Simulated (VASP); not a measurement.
ScSi under changes of volume

One of the cells (18.502 Å³/atom); the others are scaled copies at fixed shape and fractional positions:

```xyz
4
Lattice="2.0102 -4.9863 0.0000 2.0102 4.9863 0.0000 0.0000 0.0000 3.6917" Properties=species:S:1:pos:R:3 pbc="T T T"
Sc    2.0102   -3.5980    0.9229
Sc    2.0102    3.5980    2.7688
Si    2.0102   -0.8034    0.9229
Si    2.0102    0.8034    2.7688
```

The cell is a database's computed one.

* Program: VASP 6.6.1
* Functional: PBE
* Potentials or basis: VASP PAW PBE potentials, release 64 (Sc_sv, Si)
* Cutoff: 520 eV
* k mesh: 7 × 7 × 7
* Occupations: fermi-dirac, width 0.05 eV
* Spin: no spin polarisation

| volume (Å³/atom) | energy over the lowest point (meV/atom) | pressure (GPa) | largest force (eV/Å) |
| --- | --- | --- | --- |
| 17.051 | 23.82 | 7.5 | 0.160 |
| 17.413 | 9.77 | 4.8 | 0.126 |
| 17.776 | 1.48 | 2.4 | 0.096 |
| 18.502 | 0.00 | -1.7 | 0.046 |
| 18.865 | ? | ? | ? |
| 19.227 | 15.52 | -5.1 | 0.067 |

Q: What does the run at 18.865 Å³/atom give?

A: Energy over the lowest point 5.84 meV/atom; pressure -3.5 GPa; largest force 0.048 eV/Å.

Worked out: A Birch-Murnaghan fit of order 3 (a polynomial in V^(-2/3)) to the other rows has its minimum at 18.19 Å³/atom with B0 = V·E''(V) = 102 GPa and B' = 4.2 at fixed shape and positions, which overstates the stiffness. It gives 5.86 meV/atom at 18.865 Å³/atom, against the run's 5.84, and -dE/dV = -3.5 GPa, against -3.5.

Energies are extrapolated to zero smearing.

Cost: 6 timed runs behind this (PBE equation of state; inputs of 4 atoms) needed 97 s to 2 min of wall time each (median 1.7 min), on one MPI rank of Intel Xeon Platinum 8488C (Sapphire Rapids). Launch command: `mpirun -np 1 vasp_std > vasp.out`. The hosts were shared, so the times are rough.
